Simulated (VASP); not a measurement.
# TiPd2 (I4/mmm) in VASP: further runs

One crystal, TiPd2, is run at these levels: PBE, TPSS+TS; tasks: single point.

All numbers are computed with VASP 6.6.1; they aren't measurements. Logs are shortened: lines on timing, memory, paths and dates and some standing lists are left out, and cuts for length are marked.

### Step 1. The structure

The structure is tetragonal, space group I4/mmm (No. 139). The conventional cell has a = 3.275 Å, b = 3.275 Å, c = 8.776 Å, α = 90.00°, β = 90.00°, γ = 90.00°. Pd (site symmetry 4mm) is surrounded by 5 Ti at 2.69 to 3.01 Å and 5 Pd at 2.75 to 2.83 Å. Around Ti (site symmetry 4/mmm) lie 10 Pd at 2.69 to 3.01 Å.

The cell comes from a database or a generator and needn't be the stable form of this composition.

### Step 2. Single point, PBE

Input file INCAR:

```
ALGO = Normal ; EDIFF = 1E-6
ENCUT = 520 ; GGA = PE
ISIF = 2 ; ISMEAR = 0
LASPH = T ; LCHARG = T
LELF = T ; LREAL = F
LVHAR = T ; LWAVE = F
NELM = 100 ; PREC = Accurate
SIGMA = 0.02
```

Input file KPOINTS:

```
k-points
0
Gamma
  11 11 11
```

Input file POSCAR:

```
TiPd2
4.9617
   -0.330007457122      0.330007457122      0.884421266904
    0.330007457122     -0.330007457122      0.884421266904
    0.330007457122      0.330007457122     -0.884421266904
Pd Ti
2 1
Direct
    0.3431350000      0.3431350000      0.0000000000
    0.6568650000      0.6568650000      0.0000000000
    0.0000000000      0.0000000000      0.0000000000
```

Potentials or basis: VASP PAW PBE potentials, release 64 (Pd, Ti_pv).

Run with:

```
$ cat potpaw_PBE.64/Pd/POTCAR potpaw_PBE.64/Ti_pv/POTCAR > POTCAR
$ mpirun -np 1 vasp_std > vasp.out
```

OUTCAR:

```text
EDIFF = 1E-6
   ENCUT = 520
   GGA = PE
   ISIF = 2
   ISMEAR = 0
   LASPH = T
   LREAL = F
   NELM = 100
   PREC = Accurate

 ion  position               nearest neighbor table
   1  0.343  0.343  0.000-   3 2.69   3 2.69   3 2.69   3 2.69   2 2.75   2 2.83   2 2.83   2 2.83
                             2 2.83   3 3.01
   2  0.657  0.657  0.000-   3 2.69   3 2.69   3 2.69   3 2.69   1 2.75   1 2.83   1 2.83   1 2.83
                             1 2.83   3 3.01
   3  0.000  0.000  0.000-   2 2.69   2 2.69   2 2.69   1 2.69   2 2.69   1 2.69   1 2.69   1 2.69
                             1 3.01   2 3.01

  LATTYP: Found a body centered tetragonal cell.
 ALAT       =     3.2747960000
 C/A-ratio  =     2.6800038842

  Lattice vectors:

 A1 = (  -1.6373980000,   1.6373980000,   4.3882330000)
 A2 = (   1.6373980000,  -1.6373980000,   4.3882330000)
 A3 = (   1.6373980000,   1.6373980000,  -4.3882330000)

Analysis of symmetry for initial positions (statically):
=====================================================================
 Subroutine PRICEL returns:
 Original cell was already a primitive cell.

 Routine SETGRP: Setting up the symmetry group for a
 body centered tetragonal supercell.

 Subroutine GETGRP returns: Found 16 space group operations
 (whereof 16 operations were pure point group operations)
 out of a pool of 16 trial point group operations.

The static configuration has the point symmetry D_4h.

Analysis of symmetry for dynamics (positions and initial velocities):
=====================================================================
 Subroutine PRICEL returns:
 Original cell was already a primitive cell.

 Routine SETGRP: Setting up the symmetry group for a
 body centered tetragonal supercell.

 Subroutine GETGRP returns: Found 16 space group operations
 (whereof 16 operations were pure point group operations)
 out of a pool of 16 trial point group operations.

The dynamic configuration has the point symmetry D_4h.

 Subroutine INISYM returns: Found 16 space group operations
 (whereof 16 operations are pure point group operations),
 and found     1 'primitive' translations

----------------------------------------------------------------------------------------

                                     Primitive cell

  volume of cell :      47.0607

  direct lattice vectors                    reciprocal lattice vectors
    -1.637398000  1.637398000  4.388233000     0.000000000  0.305362533  0.113941078
     1.637398000 -1.637398000  4.388233000     0.305362533  0.000000000  0.113941078
     1.637398000  1.637398000 -4.388233000     0.305362533  0.305362533  0.000000000

  length of vectors
     4.961726845  4.961726845  4.961726845     0.325927669  0.325927669  0.431847835

  position of ions in fractional coordinates (direct lattice)
     0.343135000  0.343135000  0.000000000
     0.656865000  0.656865000  0.000000000
     0.000000000  0.000000000  0.000000000

  ion indices of the primitive-cell ions
   primitive index   ion index
                 1           1
                 2           2
                 3           3

----------------------------------------------------------------------------------------

 KPOINTS: k-points

Automatic generation of k-mesh.
 Grid dimensions read from file:
 generate k-points for:   11   11   11

 Generating k-lattice:

  Cartesian coordinates                     Fractional coordinates (reciprocal lattice)
     0.000000000  0.027760230  0.010358280     0.090909091  0.000000000 -0.000000000
     0.027760230  0.000000000  0.010358280     0.000000000  0.090909091 -0.000000000
     0.027760230  0.027760230  0.000000000     0.000000000  0.000000000  0.090909091

  Length of vectors
     0.029629788  0.029629788  0.039258894

  Shift w.r.t. Gamma in fractional coordinates (k-lattice)
     0.000000000  0.000000000  0.000000000

 Subroutine IBZKPT returns following result:
 ===========================================

 Found    126 irreducible k-points:

 Following reciprocal coordinates:
            Coordinates               Weight
  0.000000  0.000000  0.000000      1.000000
  0.090909  0.000000 -0.000000      8.000000
  0.181818  0.000000  0.000000      8.000000
  0.272727  0.000000 -0.000000      8.000000
  0.363636  0.000000 -0.000000      8.000000
  0.454545  0.000000 -0.000000      8.000000
[... 16 lines left out ...]
 -0.272727  0.181818  0.000000     16.000000
 -0.181818  0.181818  0.000000      4.000000
 [... further k-points ...]
   k-points           NKPTS =    126   k-points in BZ     NKDIM =    126   number of bands    NBANDS=     19
   number of dos      NEDOS =    301   number of ions     NIONS =      3
   total plane-waves  NPLWV =  64000
   dimension x,y,z NGX =    40 NGY =   40 NGZ =   40
   dimension x,y,z NGXF=    80 NGYF=   80 NGZF=   80
   ions per type =               2   1
   NGX,Y,Z   is equivalent  to a cutoff of  13.40, 13.40, 13.40 a.u.
   NGXF,Y,Z  is equivalent  to a cutoff of  26.80, 26.80, 26.80 a.u.
 SYSTEM =  unknown system
   PREC   = accura    normal or accurate (medium, high low for compatibility)
   ISTART =      0    job   : 0-new  1-cont  2-samecut
   ICHARG =      2    charge: 1-file 2-atom 10-const
   ISPIN  =      1    spin polarized calculation?
   LNONCOLLINEAR =      F non collinear calculations
   LSORBIT =      F    spin-orbit coupling
   LASPH  =      T    aspherical Exc in radial PAW
   ENCUT  =  520.0 eV  38.22 Ry    6.18 a.u.   9.23  9.23  9.23*2*pi/ulx,y,z
   NELM   =    100;   NELMIN=  2; NELMDL= -5     # of ELM steps
   EDIFF  = 0.1E-05   stopping-criterion for ELM
   LREAL  =      F    real-space projection
   EDIFFG = 0.1E-04   stopping-criterion for IOM
   NSW    =      0    number of steps for IOM
   IBRION =     -1    ionic relax: 0-MD 1-quasi-New 2-CG
   NFREE  =      0    steps in history (QN), initial steepest desc. (CG)
   ISIF   =      2    stress and relaxation
   ISYM   =      2    0-nonsym 1-usesym 2-fastsym
   POTIM  = 0.5000    time-step for ionic-motion
   TEBEG  =    0.0;   TEEND  =   0.0 temperature during run
   PSTRESS=    0.0 pullay stress
   NELECT =      30.0000    total number of electrons
   NUPDOWN=      -1.0000    fix difference up-down
   EMIN   =  10.00;   EMAX   =-10.00  energy-range for DOS
   EFERMI =   0.00;   METHOD = LEGACY
   ISMEAR =     0;   SIGMA  =   0.02  broadening in eV -4-tet -1-fermi 0-gaus
   EFERMI_NEDOS =   21; number of points for ismear=-14 and -15
   IALGO  =     38    algorithm
   IMIX   =      4    mixing-type and parameters
     AMIX     =   0.40;   BMIX     =  1.00
     AMIX_MAG =   1.60;   BMIX_MAG =  1.00
  volume/ion in A,a.u.               =      15.69       105.86
  Fermi-wavevector in a.u.,A,eV,Ry     =   1.408951  2.662531 27.009505  1.985143
  Thomas-Fermi vector in A             =   2.531056
   LORBIT       =      0    0 simple, 1 ext, 2 COOP (PROOUT), +10 PAW based schemes
   GGA     = PE    functional components
   LHFCALC =     F    Hartree Fock is set to
   AEXX    =    0.0000 exact exchange contribution
   IVDW    =     0    specifies the selected vdW correction
   LEPSILON=     F    determine dielectric tensor
   LRPA    =     F    only Hartree local field effects (RPA)
 non-spin polarized calculation
 Gauss-broadening in eV      SIGMA  =   0.02
  energy-cutoff  :      520.00
  volume of cell :       47.06
 maximum number of plane-waves:      1283
 NGX is ok and might be reduce to    40
   NGX = 19   NGY = 19   NGZ = 19

 number of electron      30.0000000 magnetization

 Free energy of the ion-electron system (eV)
  ---------------------------------------------------
  ext. energy  EPLUGINS =         0.00000000
  ---------------------------------------------------
  free energy    TOTEN  =       -20.09157967 eV

  energy without entropy =      -20.09075509  energy(sigma->0) =      -20.09116738

 E-fermi :   8.5192     XC(G=0): -12.4965

 val. band max:        8.5154644748   @ k =  -0.2727   0.3636   0.0909
 cond. band min:       8.5323948274   @ k =  -0.1818   0.1818   0.0909
 fundamental gap:      0.0169303526
 Fermi energy:         8.5191529751

 k-point     1 :       0.0000    0.0000    0.0000
  band No.  band energies     occupation
      1     -25.1131      2.00000
      2     -25.0505      2.00000
      3     -25.0505      2.00000
      4       1.5432      2.00000
      5       4.3357      2.00000
      6       4.5311      2.00000
[... 11 lines left out ...]
     18       9.4247      0.00000
     19      10.5640      0.00000

 k-point     2 :       0.0909    0.0000   -0.0000
  band No.  band energies     occupation
      1     -25.1121      2.00000
      2     -25.0594      2.00000
      3     -25.0500      2.00000
      4       1.7028      2.00000
      5       4.3171      2.00000
      6       4.5645      2.00000
[... 11 lines left out ...]
     18       9.6279      0.00000
     19      10.6040      0.00000

 k-point     3 :       0.1818    0.0000    0.0000
  band No.  band energies     occupation
      1     -25.1095      2.00000
      2     -25.0832      2.00000
      3     -25.0485      2.00000
      4       2.1614      2.00000
      5       4.2646      2.00000
      6       4.5528      2.00000
[... 11 lines left out ...]
     18      10.0378      0.00000
     19      10.6737      0.00000

 k-point     4 :       0.2727    0.0000   -0.0000
  band No.  band energies     occupation
      1     -25.1143      2.00000
      2     -25.1059      2.00000
      3     -25.0465      2.00000
      4       2.8452      2.00000
      5       4.1182      2.00000
      6       4.3034      2.00000
[... 11 lines left out ...]
     18      10.3923      0.00000
     19      10.6703      0.00000

 k-point     5 :       0.3636    0.0000   -0.0000
  band No.  band energies     occupation
      1     -25.1426      2.00000
      2     -25.1027      2.00000
      3     -25.0447      2.00000
      4       3.5694      2.00000
      5       3.7867      2.00000
      6       4.3804      2.00000
[... 11 lines left out ...]
     18      10.4697      0.00000
     19      10.6991      0.00000

 k-point     6 :       0.4545    0.0000   -0.0000
  band No.  band energies     occupation
      1     -25.1593      2.00000
      2     -25.1008      2.00000
      3     -25.0436      2.00000
      4       3.5928      2.00000
      5       3.9919      2.00000
      6       4.5690      2.00000
[... 11 lines left out ...]
     18      10.2664      0.00000
     19      10.3315      0.00000

 k-point     7 :       0.0909    0.0909   -0.0000
  band No.  band energies     occupation
      1     -25.1113      2.00000
      2     -25.0592      2.00000
      3     -25.0584      2.00000
      4       1.8961      2.00000
      5       4.2885      2.00000
      6       4.5184      2.00000
[... 11 lines left out ...]
     18       9.6534      0.00000
     19      10.6234      0.00000

 k-point     8 :       0.1818    0.0909    0.0000
  band No.  band energies     occupation
      1     -25.1088      2.00000
      2     -25.0825      2.00000
      3     -25.0572      2.00000
      4       2.3734      2.00000
      5       4.2924      2.00000
      6       4.5398      2.00000
[... 256 lines left out ...]
 k-point    20 :       0.4545    0.1818   -0.0000
  band No.  band energies     occupation
      1     -25.1557      2.00000
      2     -25.0992      2.00000
      3     -25.0747      2.00000
      4       3.8925      2.00000
      5       4.2494      2.00000
      6       4.4724      2.00000
[... 11 lines left out ...]
     18      10.0326      0.00000
     19      10.9551      0.00000

 k-point    21 :      -0.4545    0.1818    0.0000
  band No.  band energies     occupation
      1     -25.1557      2.00000
      2     -25.0990      2.00000
      3     -25.0748      2.00000
      4       3.9293      2.00000
      5       4.0554      2.00000
      6       4.5333      2.00000
[... 11 lines left out ...]
     18      10.0363      0.00000
     19      10.6636      0.00000

 k-point    22 :      -0.3636    0.1818    0.0000
  band No.  band energies     occupation
      1     -25.1392      2.00000
      2     -25.1005      2.00000
      3     -25.0761      2.00000
      4       3.6280      2.00000
      5       4.0961      2.00000
      6       4.5782      2.00000
[... 11 lines left out ...]
     18      10.0947      0.00000
     19      10.4030      0.00000

 k-point    23 :      -0.2727    0.1818    0.0000
  band No.  band energies     occupation
      1     -25.1113      2.00000
      2     -25.1031      2.00000
      3     -25.0783      2.00000
      4       3.0725      2.00000
      5       4.3891      2.00000
      6       4.6299      2.00000
[... 11 lines left out ...]
     18      10.0180      0.00000
     19      10.4076      0.00000

 k-point    24 :      -0.1818    0.1818    0.0000
  band No.  band energies     occupation
      1     -25.1061      2.00000
      2     -25.0818      2.00000
      3     -25.0797      2.00000
      4       2.5584      2.00000
      5       4.6243      2.00000
      6       4.7271      2.00000
[... 11 lines left out ...]
     18       9.8694      0.00000
     19      10.5353      0.00000

 [... further k-points ...]
[... 5 lines left out ...]
  --------------------------------------------------------------------------------------
  -------------------------------------------------------------------------------------
  Total       -0.2826167     -0.2826167     -0.4798071      0.0000000      0.0000000      0.0000000
  in kB       -9.6216645     -9.6216645    -16.3349971      0.0000000      0.0000000      0.0000000
  external PRESSURE =     -11.8594421 kB  Pullay stress =       0.0000000 kB

 VOLUME and BASIS-vectors are now :
 -----------------------------------------------------------------------------
  energy-cutoff  :      520.00
  volume of cell :       47.06
      direct lattice vectors                 reciprocal lattice vectors
    -1.637398000  1.637398000  4.388233000     0.000000000  0.305362533  0.113941078
     1.637398000 -1.637398000  4.388233000     0.305362533  0.000000000  0.113941078
     1.637398000  1.637398000 -4.388233000     0.305362533  0.305362533  0.000000000

 POSITION                                       TOTAL-FORCE (eV/Angst)
 -----------------------------------------------------------------------------------
      0.00000      0.00000      3.01151        -0.000000     -0.000000      0.039313
      0.00000      0.00000      5.76495        -0.000000     -0.000000     -0.039313
      0.00000      0.00000      0.00000         0.000000      0.000000      0.000000
 -----------------------------------------------------------------------------------
    total drift:                               -0.000000     -0.000000      0.000000

  FREE ENERGIE OF THE ION-ELECTRON SYSTEM (eV)
  ---------------------------------------------------
  free  energy   TOTEN  =       -20.0915796675 eV

  energy  without entropy=      -20.0907550900  energy(sigma->0) =      -20.09116738
```

It took 79 s on 1 thread of Intel Xeon 6975P-C (Granite Rapids), shared host; peak memory 0.31 GiB.

Results:

| Quantity | Value |
| --- | --- |
| Free energy | -20.0916 eV |
| Pressure | -1.2 GPa |
| Largest force | 0.039 eV/Å |
| Band gap on the k mesh | none (metal or under the smearing width) |

Forces on the atoms (eV/Å):
```
Pd   0.000  0.000  0.039
Pd   0.000  0.000 -0.039
Ti   0.000  0.000  0.000
```

Stress tensor (GPa, compression positive):
```
-0.96  0.00  0.00
 0.00 -0.96  0.00
 0.00  0.00 -1.63
```

(Part 1 of 2 ends here.)
